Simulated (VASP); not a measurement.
# VASP on Y3B: levels and jobs varied, part 2 of 6

How do the results for Y3B move with the method? The cell is invented: it takes the structure of a Materials Project entry for GdY3 (space group 221 there), with some of its atoms replaced by other elements, volume scaled by an estimate. It may not be a known or stable phase.

VASP 6.6.1, plane waves and PAW; the level of theory is named at each step.

Still holding for the runs below: The k-mesh is coarse for a metal.

So far. Step 2 (Relaxation of the start cell): It ends with forces that vanish by symmetry and a pressure of -0.04 GPa. Step 3 (Second relaxation): It ends with forces that vanish by symmetry and a pressure of -0.04 GPa. The volume moved by under 0.01 %: the run met its threshold at the first step.

**4. Reference run**

Level of this step: PBE; plane waves and PAW (Y_sv, B); invented cell (VASP).

A single point writes out density, ELF and potential.

File INCAR:

```
SYSTEM = Y3B
PREC = Accurate
ENCUT = 420
EDIFF = 1E-06
NELM = 100
ISMEAR = -1
SIGMA = 0.05
LREAL = .FALSE.
ALGO = Normal
GGA = PE
NBANDS = 24
LORBIT = 11
LWAVE = .FALSE.
LCHARG = .TRUE.
ISIF = 2
LELF = .TRUE.
LVHAR = .TRUE.
```

File POSCAR:

```
Y3B
1.0
    4.4941642209      0.0000000000      0.0000000000
    0.0000000000      4.4941642209      0.0000000000
    0.0000000000      0.0000000000      4.4941642209
Y B
3 1
Direct
    0.5000000000      0.0000000000      0.5000000000
    0.0000000000      0.5000000000      0.5000000000
    0.5000000000      0.5000000000      0.0000000000
    0.0000000000      0.0000000000      0.0000000000
```

File KPOINTS:

```
Automatic mesh
0
Gamma
5 5 5
0 0 0
```

The projector-augmented-wave data sets are Y_sv and B (PBE family, release 64).

Run with:

```console
$ mpirun -np 2 vasp_std
```

The log of the run:

```text
[banner, memory and clock lines left out]
running    2 mpi-ranks, on    1 nodes
 distrk:  each k-point on    2 cores,    1 groups
 distr:  one band on    1 cores,    2 groups

 POSCAR found type information on POSCAR Y B
 POSCAR found :  2 types and       4 ions
 LDA part: xc-table for (Slater+PW92), standard interpolation
 POSCAR, INCAR and KPOINTS ok, starting setup
 FFT: planning ... GRIDC
 FFT: planning ... GRID_SOFT
 FFT: planning ... GRID
 WAVECAR not read
 entering main loop
       N       E                     dE             d eps       ncg     rms          rms(c)
[... 1 cycle as in an earlier step ...]
DAV:   2    -0.967922830780E+01   -0.16348E+03   -0.15994E+03   560   0.299E+02
DAV:   3    -0.251084212985E+02   -0.15429E+02   -0.14948E+02   880   0.528E+01
DAV:   4    -0.256454511913E+02   -0.53703E+00   -0.53508E+00   640   0.111E+01
DAV:   5    -0.256577939357E+02   -0.12343E-01   -0.12341E-01   744   0.152E+00    0.381E+01
DAV:   6    -0.241204321313E+02    0.15374E+01   -0.10111E+01   592   0.941E+00    0.283E+01
DAV:   7    -0.240569462191E+02    0.63486E-01   -0.15959E+00   696   0.485E+00    0.115E+01
DAV:   8    -0.240789088711E+02   -0.21963E-01   -0.15181E-01   680   0.199E+00    0.136E+00
DAV:   9    -0.240765832580E+02    0.23256E-02   -0.38450E-02   656   0.964E-01    0.448E-01
DAV:  10    -0.240760790982E+02    0.50416E-03   -0.20594E-03   664   0.269E-01    0.224E-01
DAV:  11    -0.240757659019E+02    0.31320E-03   -0.96640E-04   672   0.108E-01    0.158E-01
DAV:  12    -0.240757451384E+02    0.20763E-04   -0.27402E-04   664   0.104E-01    0.353E-02
DAV:  13    -0.240757479477E+02   -0.28093E-05   -0.16940E-05   744   0.222E-02    0.828E-03
DAV:  14    -0.240757465304E+02    0.14173E-05   -0.99103E-06   528   0.857E-03    0.165E-03
DAV:  15    -0.240757465099E+02    0.20415E-07   -0.28478E-07   416   0.268E-03
   1 F= -.24075747E+02 E0= -.24058579E+02  d E =-.343347E-01
```

Elapsed: 5.2 s, on 2 MPI ranks of Intel Xeon 6975P-C (Granite Rapids), shared host; peak memory 0.28 GiB.

OUTCAR, selected parts (step 4):

```text
The static configuration has the point symmetry O_h .

 Found     10 irreducible k-points:

   NELECT =      36.0000    total number of electrons

 E-fermi :   3.9711

  Total       -0.0247539     -0.0247539     -0.0247539     -0.0000000     -0.0000000      0.0000000
  in kB       -0.4369259     -0.4369259     -0.4369259     -0.0000000     -0.0000000      0.0000000
  external PRESSURE =      -0.4369259 kB  Pullay stress =       0.0000000 kB

  FREE ENERGIE OF THE ION-ELECTRON SYSTEM (eV)
  ---------------------------------------------------
  free  energy   TOTEN  =       -24.0757465099 eV

  energy  without entropy=      -24.0414117989  energy(sigma->0) =      -24.05857915

[... 17 parts as in an earlier step ...]
```

This step gave:

* SCF cycles: 15

Valence density in the ac plane at fractional y = 0.000, with atoms of Y and B within 0.2 Å of it. It is the smooth field of the valence electrons, not physical close to the nuclei.

Ten steps, logarithmic in the rise over the least value, from '0' (0.1 e/Å³) to '9' (5.0 e/Å³), each cell a mean:
```
44431000012344
44321000011344
33221111111233
22112344421112
11113677752111
00025799874100
00026899974100
00025899974100
00014688763100
11112456532111
32211122211223
44321000011234
44421000012344
34431000012344
```
Columns run along a (4.5 Å), rows up along c (4.5 Å). Atoms in or near the plane, at fractional coordinates: Y at (0.50, 0.50), B at (0.00, 0.00).

Electrostatic potential energy in the ac plane at fractional y = 0.000, with atoms of Y and B within 0.2 Å of it. With pseudopotentials it is smooth inside the atoms' cores, unlike the true potential.

Values in eV, 14 rows by 14 columns, each cell a mean:
```
-12 -24 -11   1   3   3   2   2   3   3   3  -2 -19 -22
-22 -14  -3   2   3   2   1   1   1   2   3   1  -7 -19
 -3  -1   1   2   1  -1  -3  -3  -2   0   2   2   1  -2
  3   3   2   1  -3  -7 -10 -11  -9  -5  -1   2   3   3
  3   3   2  -2  -7 -13 -16 -17 -15 -11  -5   0   2   3
  3   2   0  -5 -12 -17 -21 -21 -20 -15  -9  -2   1   3
  3   2   0  -6 -13 -19 -22 -23 -21 -17 -11  -3   1   2
  3   2   0  -6 -13 -18 -21 -22 -21 -16 -10  -3   1   2
  3   3   1  -3  -9 -15 -18 -19 -17 -13  -7  -1   2   3
  3   3   2   0  -4  -9 -13 -13 -12  -7  -3   1   3   3
  0   1   2   2   0  -3  -6  -6  -5  -2   1   2   2   1
-15  -8  -1   2   2   1   0   0   0   2   2   1  -3 -11
-22 -23  -8   1   3   3   2   2   2   3   3  -1 -14 -24
  1 -22 -15   0   3   3   3   3   3   3   3  -3 -22 -12
```
Columns run along a (4.5 Å; values clipped at the 3rd and 97th percentile), rows up along c (4.5 Å). Atoms in or near the plane, at fractional coordinates: Y at (0.50, 0.50), B at (0.00, 0.00).

ELF in the ac plane at fractional y = 0.000, with atoms of Y and B within 0.2 Å of it. It is the smooth field of the valence electrons, not physical close to the nuclei.

Ten even steps from '0' (0.05) to '9' (0.77), each cell a mean:
```
15998644568983
78986321247998
99963100014899
88631234311478
76312688741146
54114899973025
53115999984014
53115999983024
65203799862136
87521355421368
99852011113689
89985211136999
36997533468985
03898655578971
```
Columns run along a (4.5 Å), rows up along c (4.5 Å). Atoms in or near the plane, at fractional coordinates: Y at (0.50, 0.50), B at (0.00, 0.00).

In this run the pressure is -0.04 GPa, small enough to go on.

**5. Volume scan with BLYP, volume scale 0.94**

This step: BLYP, spin-polarised from a ferrimagnetic start; plane waves and PAW (Y_sv, B); invented cell (VASP 6.6.1).

An equation of state needs energies on both sides of the minimum, all on one mesh and cutoff. BLYP comes from molecular chemistry and underbinds dense solids.

File INCAR:

```
SYSTEM = Y3B
PREC = Accurate
ENCUT = 420
EDIFF = 1E-06
NELM = 100
ISMEAR = 0
SIGMA = 0.05
LREAL = .FALSE.
ALGO = Normal
GGA = B5
ALDAX = 1
AGGAX = 1
AGGAC = 1
ALDAC = 0
NBANDS = 26
ISPIN = 2
MAGMOM = 0.48 -0.34 0.25 0
LMAXMIX = 4
LORBIT = 11
LWAVE = .FALSE.
LCHARG = .FALSE.
KPAR = 2
ISIF = 2
```

File POSCAR:

```
Y3B
1.0
    4.4024208411      0.0000000000      0.0000000000
    0.0000000000      4.4024208411      0.0000000000
    0.0000000000      0.0000000000      4.4024208411
Y B
3 1
Direct
    0.5000000000      0.0000000000      0.5000000000
    0.0000000000      0.5000000000      0.5000000000
    0.5000000000      0.5000000000      0.0000000000
    0.0000000000      0.0000000000      0.0000000000
```

KPOINTS is that of step 4.

Run with:

```console
$ mpirun -np 2 vasp_std
```

The log of the run:

```text
[banner, memory and clock lines left out]
running    2 mpi-ranks, on    1 nodes
 distrk:  each k-point on    1 cores,    2 groups
 distr:  one band on    1 cores,    1 groups

 POSCAR found type information on POSCAR Y B
 POSCAR found :  2 types and       4 ions
|                                                                             |
|               ----> ADVICE to this user running VASP <----                  |
|                                                                             |
|     You enforced a specific xc type in the INCAR file but a different       |
|     [... a line on the potential file left out ...]
|     I HOPE YOU KNOW WHAT YOU ARE DOING!                                     |
|                                                                             |

 LDA part: xc-table for (Slater(with rela. corr.)+VWN5), standard interpolation
 POSCAR, INCAR and KPOINTS ok, starting setup
 FFT: planning ... GRIDC
 FFT: planning ... GRID_SOFT
 FFT: planning ... GRID
 WAVECAR not read
 entering main loop
       N       E                     dE             d eps       ncg     rms          rms(c)
DAV:   1     0.159356183062E+03    0.15936E+03   -0.16088E+04  2808   0.115E+03
DAV:   2    -0.597448929962E+01   -0.16533E+03   -0.16072E+03  3168   0.288E+02
DAV:   3    -0.215795413112E+02   -0.15605E+02   -0.15229E+02  5108   0.512E+01
DAV:   4    -0.221224583733E+02   -0.54292E+00   -0.53819E+00  3742   0.105E+01
DAV:   5    -0.221357443607E+02   -0.13286E-01   -0.13276E-01  4262   0.146E+00    0.386E+01
DAV:   6    -0.203754153787E+02    0.17603E+01   -0.12143E+01  3502   0.999E+00    0.292E+01
DAV:   7    -0.203607769709E+02    0.14638E-01   -0.17469E+00  4090   0.457E+00    0.139E+01
DAV:   8    -0.204044482623E+02   -0.43671E-01   -0.15652E-01  4196   0.209E+00    0.211E+00
DAV:   9    -0.204000222752E+02    0.44260E-02   -0.42440E-02  3936   0.757E-01    0.127E+00
DAV:  10    -0.203988855086E+02    0.11368E-02   -0.68404E-03  3870   0.464E-01    0.346E-01
DAV:  11    -0.203984726784E+02    0.41283E-03   -0.15279E-03  4136   0.188E-01    0.126E-01
DAV:  12    -0.203983644884E+02    0.10819E-03   -0.11704E-03  4168   0.115E-01    0.614E-02
DAV:  13    -0.203983552378E+02    0.92506E-05   -0.11593E-04  4186   0.473E-02    0.220E-02
DAV:  14    -0.203983552944E+02   -0.56554E-07   -0.11611E-05  3926   0.145E-02    0.847E-03
DAV:  15    -0.203983568544E+02   -0.15600E-05   -0.20036E-06  2788   0.704E-03    0.929E-03
DAV:  16    -0.203983570642E+02   -0.20980E-06   -0.10081E-06  2040   0.506E-03
   1 F= -.20398357E+02 E0= -.20397741E+02  d E =-.123193E-02  mag=    -0.0000
```

Wall time 26 s (2 MPI ranks); peak memory 0.45 GiB; 50 s of CPU time.

OUTCAR, selected parts (step 5):

```text
   k-points           NKPTS =     27   k-points in BZ     NKDIM =     27   number of bands    NBANDS=     26

   ENCUT  =  420.0 eV  30.87 Ry    5.56 a.u.   7.36  7.36  7.36*2*pi/ulx,y,z

   NELECT =      36.0000    total number of electrons

 E-fermi :   4.8220

 spin component 1
 k-point     1 :       0.0000    0.0000    0.0000
  band No.  band energies     occupation
    ...
     15       3.7996      1.00000
     16       3.7997      1.00000
     17       3.8584      1.00000
     18       3.8584      1.00000
     19       3.8584      1.00000
     20       5.4222      0.00000
     21       5.4222      0.00000
     22       5.4222      0.00000
     23       7.9886      0.00000
     24       8.5883      0.00000
    ...

 k-point     2 :       0.2000    0.0000    0.0000
  band No.  band energies     occupation
    ...
     15       3.1260      1.00000
     16       3.8738      1.00000
     17       3.8738      1.00000
     18       4.0080      1.00000
     19       4.2699      1.00000
     20       5.4983      0.00000
     21       5.4983      0.00000
     22       5.5968      0.00000
     23       8.1156      0.00000
     24       8.7519      0.00000
    ...

  Total        3.4758195      3.4757577      3.4757715      0.0000000      0.0000000      0.0000000
  in kB       65.2669222     65.2657604     65.2660212      0.0000000      0.0000000      0.0000000
  external PRESSURE =      65.2662346 kB  Pullay stress =       0.0000000 kB

 POSITION                                       TOTAL-FORCE (eV/Angst)
 -----------------------------------------------------------------------------------
      2.20121      0.00000      2.20121         0.000000      0.000000      0.000000
      0.00000      2.20121      2.20121         0.000000      0.000000      0.000000
      2.20121      2.20121      0.00000         0.000000      0.000000      0.000000
      0.00000      0.00000      0.00000         0.000000      0.000000      0.000000
 -----------------------------------------------------------------------------------
    total drift:                                0.000000      0.000000     -0.000000

  FREE ENERGIE OF THE ION-ELECTRON SYSTEM (eV)
  ---------------------------------------------------
  free  energy   TOTEN  =       -20.3983570642 eV

  energy  without entropy=      -20.3971251374  energy(sigma->0) =      -20.39774110

 magnetization (x)
# of ion       s       p       d       f       tot
--------------------------------------------------
    1        0.000   0.000   0.000   0.000   0.000
    2       -0.000  -0.000  -0.000  -0.000  -0.000
    3        0.000   0.000   0.000   0.000   0.000
    4       -0.000   0.000   0.000   0.000   0.000
--------------------------------------------------
tot          0.000   0.000   0.000   0.000   0.000

[... 2 parts as in an earlier step ...]

[... 18 further parts left out ...]
```

The PAW data sets were made with PBE, which is usual practice but a small mismatch for other functionals. The scan keeps the cell's shape and the fractional positions fixed.

This step gave:

* SCF cycles: 16
* bands: 26
* irreducible k-points: 27
* symmetry operations: 8
* free energy (TOTEN): -20.40 eV
* energy at zero smearing: -20.40 eV
* Fermi energy: 4.822 eV
* pressure: 6.527 GPa

The spin moment in the PAW sphere vanishes on all atoms.

The pressure here is 6.53 GPa.

**6. Volume scan with BLYP, volume scale 0.96**

INCAR is that of step 5.

File POSCAR:

```
Y3B
1.0
    4.4334248262      0.0000000000      0.0000000000
    0.0000000000      4.4334248262      0.0000000000
    0.0000000000      0.0000000000      4.4334248262
Y B
3 1
Direct
    0.5000000000      0.0000000000      0.5000000000
    0.0000000000      0.5000000000      0.5000000000
    0.5000000000      0.5000000000      0.0000000000
    0.0000000000      0.0000000000      0.0000000000
```

KPOINTS is that of step 5.

Run with:

```console
$ mpirun -np 2 vasp_std
```

The log of the run:

```text
[banner, memory and clock lines left out]
running    2 mpi-ranks, on    1 nodes
 distrk:  each k-point on    1 cores,    2 groups
 distr:  one band on    1 cores,    1 groups

 POSCAR found type information on POSCAR Y B
 POSCAR found :  2 types and       4 ions
 [... a notice as in an earlier step ...]

 LDA part: xc-table for (Slater(with rela. corr.)+VWN5), standard interpolation
 POSCAR, INCAR and KPOINTS ok, starting setup
 FFT: planning ... GRIDC
 FFT: planning ... GRID_SOFT
 FFT: planning ... GRID
 WAVECAR not read
 entering main loop
       N       E                     dE             d eps       ncg     rms          rms(c)
DAV:   1     0.158971125396E+03    0.15897E+03   -0.15976E+04  2808   0.115E+03
DAV:   2    -0.596881027766E+01   -0.16494E+03   -0.16001E+03  3210   0.288E+02
DAV:   3    -0.216279247561E+02   -0.15659E+02   -0.15282E+02  5146   0.511E+01
DAV:   4    -0.222026318536E+02   -0.57471E+00   -0.56843E+00  3654   0.108E+01
DAV:   5    -0.222193376841E+02   -0.16706E-01   -0.16639E-01  4410   0.161E+00    0.378E+01
DAV:   6    -0.204628141735E+02    0.17565E+01   -0.12517E+01  3512   0.100E+01    0.288E+01
DAV:   7    -0.204290007409E+02    0.33813E-01   -0.17341E+00  4092   0.453E+00    0.140E+01
DAV:   8    -0.204702792923E+02   -0.41279E-01   -0.16007E-01  4128   0.212E+00    0.204E+00
DAV:   9    -0.204655374401E+02    0.47419E-02   -0.45892E-02  3924   0.766E-01    0.125E+00
DAV:  10    -0.204645234252E+02    0.10140E-02   -0.68933E-03  3888   0.458E-01    0.357E-01
DAV:  11    -0.204641046951E+02    0.41873E-03   -0.14168E-03  4122   0.179E-01    0.144E-01
DAV:  12    -0.204639625854E+02    0.14211E-03   -0.13287E-03  4152   0.123E-01    0.596E-02
DAV:  13    -0.204639568925E+02    0.56929E-05   -0.12864E-04  4204   0.489E-02    0.232E-02
DAV:  14    -0.204639567444E+02    0.14818E-06   -0.10795E-05  3952   0.143E-02    0.864E-03
DAV:  15    -0.204639584626E+02   -0.17182E-05   -0.16802E-06  2568   0.686E-03    0.928E-03
DAV:  16    -0.204639587361E+02   -0.27348E-06   -0.95503E-07  1924   0.527E-03
   1 F= -.20463959E+02 E0= -.20463334E+02  d E =-.124996E-02  mag=     0.0000
```

It took 26 s on 2 MPI ranks; peak memory 0.45 GiB.

From OUTCAR (step 6):

```text
   ENCUT  =  420.0 eV  30.87 Ry    5.56 a.u.   7.41  7.41  7.41*2*pi/ulx,y,z

   NELECT =      36.0000    total number of electrons

 E-fermi :   4.6968

 spin component 1
 k-point     1 :       0.0000    0.0000    0.0000
  band No.  band energies     occupation
    ...
     15       3.7088      1.00000
     16       3.7089      1.00000
     17       3.7752      1.00000
     18       3.7753      1.00000
     19       3.7753      1.00000
     20       5.2780      0.00000
     21       5.2780      0.00000
     22       5.2780      0.00000
     23       7.7118      0.00000
     24       8.4038      0.00000
    ...

 k-point     2 :       0.2000    0.0000    0.0000
  band No.  band energies     occupation
    ...
     15       3.0325      1.00000
     16       3.7812      1.00000
     17       3.7812      1.00000
     18       3.9219      1.00000
     19       4.1678      1.00000
     20       5.3599      0.00000
     21       5.3599      0.00000
     22       5.4533      0.00000
     23       7.9462      0.00000
     24       8.4719      0.00000
    ...

  Total        2.7212233      2.7211426      2.7211959     -0.0000000      0.0000000      0.0000000
  in kB       50.0330207     50.0315359     50.0325165     -0.0000000      0.0000000      0.0000000
  external PRESSURE =      50.0323577 kB  Pullay stress =       0.0000000 kB

 POSITION                                       TOTAL-FORCE (eV/Angst)
 -----------------------------------------------------------------------------------
      2.21671      0.00000      2.21671         0.000000      0.000000      0.000000
      0.00000      2.21671      2.21671         0.000000      0.000000      0.000000
      2.21671      2.21671      0.00000         0.000000      0.000000      0.000000
      0.00000      0.00000      0.00000         0.000000      0.000000      0.000000
 -----------------------------------------------------------------------------------
    total drift:                                0.000000      0.000000     -0.000000

  FREE ENERGIE OF THE ION-ELECTRON SYSTEM (eV)
  ---------------------------------------------------
  free  energy   TOTEN  =       -20.4639587361 eV

  energy  without entropy=      -20.4627087722  energy(sigma->0) =      -20.46333375

 magnetization (x)
# of ion       s       p       d       f       tot
--------------------------------------------------
    1       -0.000   0.000   0.000   0.000   0.000
    2        0.000  -0.000  -0.000  -0.000  -0.000
    3       -0.000   0.000   0.000   0.000   0.000
    4        0.000   0.000   0.000   0.000   0.000
--------------------------------------------------
tot         -0.000   0.000  -0.000   0.000   0.000

[... 4 parts as in an earlier step ...]

[... 17 further parts left out ...]
```

Numbers from this step:

* free energy (TOTEN): -20.46 eV
* energy at zero smearing: -20.46 eV
* Fermi energy: 4.697 eV
* pressure: 5.003 GPa

The pressure falls from 6.53 to 5.00 GPa.

The run ends at a pressure of 5.00 GPa.

(Part 2 of 6 ends here.)

[Lines on the potential files, build, host, timing and source positions are cut from VASP's logs without a mark.]

[Logs are printed without paths, hosts, clocks, repeated set-up lines and the standing remarks that a program may print on its own settings, such as how far it seeks lower states.]

[Hosts, paths, dates, database ids (printed as entryN), source tags and the programs' standing remarks are cut or masked in the printed files.]

[A measured line is paired with the nearest computed mode of its activity, which favours agreement.]

[In band tables of VASP the shares of atoms and orbitals are scaled to a sum of 1 inside the atoms' spheres.]
